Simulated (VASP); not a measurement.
# MnSe (Fm-3m) in VASP: notebook

The runs below take MnSe through single point, with PBEsol.

Program: VASP 6.6.1. These are calculated values, not measurements. Logs are shortened: lines on timing, memory, paths and dates and some standing lists are left out, and cuts for length are marked.

## 1. The cell of the first run

Symmetry: Fm-3m, No. 225, cubic system. Conventional cell: a = 5.291 Å, b = 5.291 Å, c = 5.291 Å, α = 90.00°, β = 90.00°, γ = 90.00°. Within 3.5 Å of Mn (site symmetry m-3m) lie 6 Se at 2.65 Å. Se (site symmetry m-3m) has 6 Mn at 2.65 Å within 3.5 Å.

## 2. Single point, PBEsol, collinear spin, ferromagnetic start

Contents of INCAR:

```
SYSTEM = MnSe
PREC = Accurate
ENCUT = 500
EDIFF = 1E-6
ISMEAR = -1
SIGMA = 0.15
LREAL = .False.
LASPH = .True.
NELM = 200
ALGO = Normal
ISIF = 2
LWAVE = .False.
LCHARG = .False.
ISPIN = 2
MAGMOM = 4 0
LORBIT = 11
LMAXMIX = 4
GGA = PS
NBANDS = 20
GGA_COMPAT = .False.
```

Contents of KPOINTS:

```
regular mesh
0
Gamma
  9 9 9
  0 0 0
```

Contents of POSCAR:

```
MnSe
1.0
    0.0000000000      2.6454416073      2.6454416073
    2.6454416073      0.0000000000      2.6454416073
    2.6454416073      2.6454416073      0.0000000000
Mn Se
1 1
Direct
    0.0000000000      0.0000000000      0.0000000000
    0.5000000000      0.5000000000      0.5000000000
```

Potentials or basis: VASP PAW PBE potentials, release 64 (Mn_pv, Se).

Command:

```bash
$ cat potpaw_PBE.64/Mn_pv/POTCAR potpaw_PBE.64/Se/POTCAR > POTCAR
$ mpirun -np 1 vasp_std > vasp.out
```

OUTCAR:

```text
SYSTEM = MnSe
   PREC = Accurate
   ENCUT = 500
   EDIFF = 1E-6
   ISMEAR = -1
   LREAL = .False.
   LASPH = .True.
   NELM = 200
   ISIF = 2
   ISPIN = 2
   LORBIT = 11
   GGA = PS

 ion  position               nearest neighbor table
   1  0.000  0.000  0.000-   2 2.65   2 2.65   2 2.65   2 2.65   2 2.65   2 2.65
   2  0.500  0.500  0.500-   1 2.65   1 2.65   1 2.65   1 2.65   1 2.65   1 2.65

  LATTYP: Found a face centered cubic cell.
 ALAT       =     5.2908832146

  Lattice vectors:

 A1 = (   0.0000000000,   2.6454416073,   2.6454416073)
 A2 = (   2.6454416073,   0.0000000000,   2.6454416073)
 A3 = (   2.6454416073,   2.6454416073,   0.0000000000)

Analysis of symmetry for initial positions (statically):
=====================================================================
 Subroutine PRICEL returns:
 Original cell was already a primitive cell.

 Routine SETGRP: Setting up the symmetry group for a
 face centered cubic supercell.

 Subroutine GETGRP returns: Found 48 space group operations
 (whereof 48 operations were pure point group operations)
 out of a pool of 48 trial point group operations.

The static configuration has the point symmetry O_h .

Analysis of symmetry for dynamics (positions and initial velocities):
=====================================================================
 Subroutine PRICEL returns:
 Original cell was already a primitive cell.

 Routine SETGRP: Setting up the symmetry group for a
 face centered cubic supercell.

 Subroutine GETGRP returns: Found 48 space group operations
 (whereof 48 operations were pure point group operations)
 out of a pool of 48 trial point group operations.

The dynamic configuration has the point symmetry O_h .

Analysis of structural, dynamic, and magnetic symmetry:
=====================================================================
 Subroutine PRICEL returns:
 Original cell was already a primitive cell.

 Routine SETGRP: Setting up the symmetry group for a
 face centered cubic supercell.

 Subroutine GETGRP returns: Found 48 space group operations
 (whereof 48 operations were pure point group operations)
 out of a pool of 48 trial point group operations.

The overall configuration has the point symmetry O_h .

 Subroutine INISYM returns: Found 48 space group operations
 (whereof 48 operations are pure point group operations),
 and found     1 'primitive' translations

----------------------------------------------------------------------------------------

                                     Primitive cell

  volume of cell :      37.0275

  direct lattice vectors                    reciprocal lattice vectors
     0.000000000  2.645441607  2.645441607    -0.189004361  0.189004361  0.189004361
     2.645441607  0.000000000  2.645441607     0.189004361 -0.189004361  0.189004361
     2.645441607  2.645441607  0.000000000     0.189004361  0.189004361 -0.189004361

  length of vectors
     3.741219400  3.741219400  3.741219400     0.327365156  0.327365156  0.327365156

  position of ions in fractional coordinates (direct lattice)
     0.000000000  0.000000000  0.000000000
     0.500000000  0.500000000  0.500000000

  ion indices of the primitive-cell ions
   primitive index   ion index
                 1           1
                 2           2

----------------------------------------------------------------------------------------

 KPOINTS: regular mesh

Automatic generation of k-mesh.
 Grid dimensions read from file:
 generate k-points for:    9    9    9

 Generating k-lattice:

  Cartesian coordinates                     Fractional coordinates (reciprocal lattice)
    -0.021000485  0.021000485  0.021000485     0.111111111  0.000000000  0.000000000
     0.021000485 -0.021000485  0.021000485     0.000000000  0.111111111  0.000000000
     0.021000485  0.021000485 -0.021000485     0.000000000  0.000000000  0.111111111

  Length of vectors
     0.036373906  0.036373906  0.036373906

  Shift w.r.t. Gamma in fractional coordinates (k-lattice)
     0.000000000  0.000000000  0.000000000

 Subroutine IBZKPT returns following result:
 ===========================================

 Found     35 irreducible k-points:

 Following reciprocal coordinates:
            Coordinates               Weight
  0.000000  0.000000  0.000000      1.000000
  0.111111  0.000000  0.000000      8.000000
  0.222222  0.000000  0.000000      8.000000
  0.333333  0.000000  0.000000      8.000000
  0.444444  0.000000  0.000000      8.000000
  0.111111  0.111111  0.000000      6.000000
[... 16 lines left out ...]
 -0.333333  0.333333  0.000000     12.000000
  0.444444  0.444444  0.000000      6.000000
 [... further k-points ...]
   k-points           NKPTS =     35   k-points in BZ     NKDIM =     35   number of bands    NBANDS=     20
   number of dos      NEDOS =    301   number of ions     NIONS =      2
   total plane-waves  NPLWV =  21952
   dimension x,y,z NGX =    28 NGY =   28 NGZ =   28
   dimension x,y,z NGXF=    56 NGYF=   56 NGZF=   56
   ions per type =               1   1
   NGX,Y,Z   is equivalent  to a cutoff of  12.44, 12.44, 12.44 a.u.
   NGXF,Y,Z  is equivalent  to a cutoff of  24.88, 24.88, 24.88 a.u.
 SYSTEM =  MnSe
   PREC   = accura    normal or accurate (medium, high low for compatibility)
   ISTART =      0    job   : 0-new  1-cont  2-samecut
   ICHARG =      2    charge: 1-file 2-atom 10-const
   ISPIN  =      2    spin polarized calculation?
   LNONCOLLINEAR =      F non collinear calculations
   LSORBIT =      F    spin-orbit coupling
   LASPH  =      T    aspherical Exc in radial PAW
   ENCUT  =  500.0 eV  36.75 Ry    6.06 a.u.   6.82  6.82  6.82*2*pi/ulx,y,z
   NELM   =    200;   NELMIN=  2; NELMDL= -5     # of ELM steps
   EDIFF  = 0.1E-05   stopping-criterion for ELM
   LREAL  =      F    real-space projection
   EDIFFG = 0.1E-04   stopping-criterion for IOM
   NSW    =      0    number of steps for IOM
   IBRION =     -1    ionic relax: 0-MD 1-quasi-New 2-CG
   NFREE  =      0    steps in history (QN), initial steepest desc. (CG)
   ISIF   =      2    stress and relaxation
   ISYM   =      2    0-nonsym 1-usesym 2-fastsym
   POTIM  = 0.5000    time-step for ionic-motion
   TEBEG  =    0.0;   TEEND  =   0.0 temperature during run
   PSTRESS=    0.0 pullay stress
   NELECT =      19.0000    total number of electrons
   NUPDOWN=      -1.0000    fix difference up-down
   EMIN   =  10.00;   EMAX   =-10.00  energy-range for DOS
   EFERMI =   0.00;   METHOD = LEGACY
   ISMEAR =    -1;   SIGMA  =   0.15  broadening in eV -4-tet -1-fermi 0-gaus
   EFERMI_NEDOS =   21; number of points for ismear=-14 and -15
   IALGO  =     38    algorithm
   IMIX   =      4    mixing-type and parameters
     AMIX     =   0.40;   BMIX     =  1.00
     AMIX_MAG =   1.60;   BMIX_MAG =  1.00
  volume/ion in A,a.u.               =      18.51       124.94
  Fermi-wavevector in a.u.,A,eV,Ry     =   1.310643  2.476757 23.371896  1.717786
  Thomas-Fermi vector in A             =   2.441159
   LORBIT       =     11    0 simple, 1 ext, 2 COOP (PROOUT), +10 PAW based schemes
   GGA     = PS    functional components
   LHFCALC =     F    Hartree Fock is set to
   AEXX    =    0.0000 exact exchange contribution
   IVDW    =     0    specifies the selected vdW correction
   LEPSILON=     F    determine dielectric tensor
   LRPA    =     F    only Hartree local field effects (RPA)
 spin polarized calculation
  energy-cutoff  :      500.00
  volume of cell :       37.03
 maximum number of plane-waves:       955
   NGX = 13   NGY = 13   NGZ = 13

 number of electron      18.9999999 magnetization       4.4055736

 Free energy of the ion-electron system (eV)
  ---------------------------------------------------
  ext. energy  EPLUGINS =         0.00000000
  ---------------------------------------------------
  free energy    TOTEN  =       -14.08645952 eV

  energy without entropy =      -13.99444814  energy(sigma->0) =      -14.04045383

 E-fermi :   6.3914     XC(G=0): -10.9258

 val. band max:        6.3746046115   @ k =   0.2222   0.1111   0.0000
 cond. band min:       6.4287029197   @ k =   0.4444   0.2222   0.1111
 fundamental gap:      0.0540983081
 Fermi energy:         6.3913660434

 spin component 1

 k-point     1 :       0.0000    0.0000    0.0000
  band No.  band energies     occupation
      1     -44.0122      1.00000
      2     -44.0122      1.00000
      3     -44.0122      1.00000
      4      -8.6844      1.00000
      5       3.0546      1.00000
      6       3.0546      1.00000
[... 12 lines left out ...]
     19      17.5234      0.00000
     20      17.5234      0.00000
[... 507 lines left out ...]
 k-point    24 :       0.4444    0.4444    0.0000
  band No.  band energies     occupation
      1     -44.0184      1.00000
      2     -44.0148      1.00000
      3     -44.0148      1.00000
      4      -7.1909      1.00000
      5       0.2269      1.00000
      6       2.5248      1.00000
[... 12 lines left out ...]
     19      22.2254      0.00000
     20      22.2254      0.00000

 [... further k-points ...]

 spin component 2

 k-point     1 :       0.0000    0.0000    0.0000
  band No.  band energies     occupation
      1     -39.8076      1.00000
      2     -39.8076      1.00000
      3     -39.8076      1.00000
      4      -8.4500      1.00000
      5       5.0794      0.99984
      6       5.0794      0.99984
[... 12 lines left out ...]
     19      18.9380      0.00000
     20      18.9380      0.00000
[... 507 lines left out ...]
 k-point    24 :       0.4444    0.4444    0.0000
  band No.  band energies     occupation
      1     -39.8159      1.00000
      2     -39.8111      1.00000
      3     -39.8111      1.00000
      4      -6.9978      1.00000
      5       0.6164      1.00000
      6       3.2644      1.00000
[... 12 lines left out ...]
     19      22.4953      0.00000
     20      22.4953      0.00000

 [... further k-points ...]

------------------------ aborting loop because EDIFF is reached ----------------------------------------

  FORCE on cell =-STRESS in cart. coord.  units (eV):
  Direction    XX          YY          ZZ          XY          YZ          ZX
  --------------------------------------------------------------------------------------
  -------------------------------------------------------------------------------------
  Total       -0.3801651     -0.3801651     -0.3801651      0.0000000      0.0000000     -0.0000000
  in kB      -16.4497121    -16.4497121    -16.4497121      0.0000000      0.0000000     -0.0000000
  external PRESSURE =     -16.4497121 kB  Pullay stress =       0.0000000 kB

 VOLUME and BASIS-vectors are now :
 -----------------------------------------------------------------------------
  energy-cutoff  :      500.00
  volume of cell :       37.03
      direct lattice vectors                 reciprocal lattice vectors
     0.000000000  2.645441607  2.645441607    -0.189004361  0.189004361  0.189004361
     2.645441607  0.000000000  2.645441607     0.189004361 -0.189004361  0.189004361
     2.645441607  2.645441607  0.000000000     0.189004361  0.189004361 -0.189004361

 POSITION                                       TOTAL-FORCE (eV/Angst)
 -----------------------------------------------------------------------------------
      0.00000      0.00000      0.00000        -0.000000     -0.000000     -0.000000
      2.64544      2.64544      2.64544         0.000000      0.000000      0.000000
 -----------------------------------------------------------------------------------
    total drift:                               -0.000000      0.000000      0.000000

  FREE ENERGIE OF THE ION-ELECTRON SYSTEM (eV)
  ---------------------------------------------------
  free  energy   TOTEN  =       -14.0864595250 eV

  energy  without entropy=      -13.9944481423  energy(sigma->0) =      -14.04045383

 total charge

# of ion       s       p       d       tot
------------------------------------------
    1        0.236   6.180   4.982  11.399
    2        1.449   2.391   0.046   3.886
--------------------------------------------------
tot          1.685   8.571   5.028  15.284

 magnetization (x)

# of ion       s       p       d       tot
------------------------------------------
    1        0.056   0.044   3.928   4.027
    2        0.024   0.028   0.017   0.069
--------------------------------------------------
tot          0.079   0.072   3.945   4.096
```

It used 54 s of CPU time on 1 thread of Intel Xeon 8481C, with other jobs on the host.

What came out:

```
Free energy                                           : -14.0865 eV
Pressure                                              : -1.6 GPa
Net moment                                            : 4.41 μB per cell
Site moments                                          : Mn +4.03; Se +0.07 μB
Valence electrons inside the program's atomic spheres : Mn 11.40; Se 3.89
```

Levels at points of the mesh, in eV from the Fermi level:
Spin up:
| k point | band 9 | band 10 | band 11 | band 12 | band 13 | band 14 | band 15 | band 16 |
| --- | --- | --- | --- | --- | --- | --- | --- | --- |
| (0.00, 0.00, 0.00) | -3.24 | -1.50 | -1.50 | -1.50 | 1.62 | 8.52 | 8.52 | 8.52 |
Spin down:
| k point | band 3 | band 4 | band 5 | band 6 | band 7 | band 8 | band 9 | band 10 | band 11 | band 12 |
| --- | --- | --- | --- | --- | --- | --- | --- | --- | --- | --- |
| (0.00, 0.00, 0.00) | -46.20 | -14.84 | -1.31 | -1.31 | -1.31 | 0.06 | 0.06 | 0.06 | 0.16 | 0.16 |

Caveat: the PAW data sets were made with another functional, which shifts forces and pressure a little; a cell with one magnetic atom can't hold antiferromagnetic order, which such compounds often take; semilocal functionals often make such compounds metallic where correlation or magnetic order opens a gap, which also shifts bond lengths. With open d or f shells a metallic result of PBEsol can be an artefact of self-interaction; +U or a hybrid may open a gap.

(Part 1 of 2 ends here.)
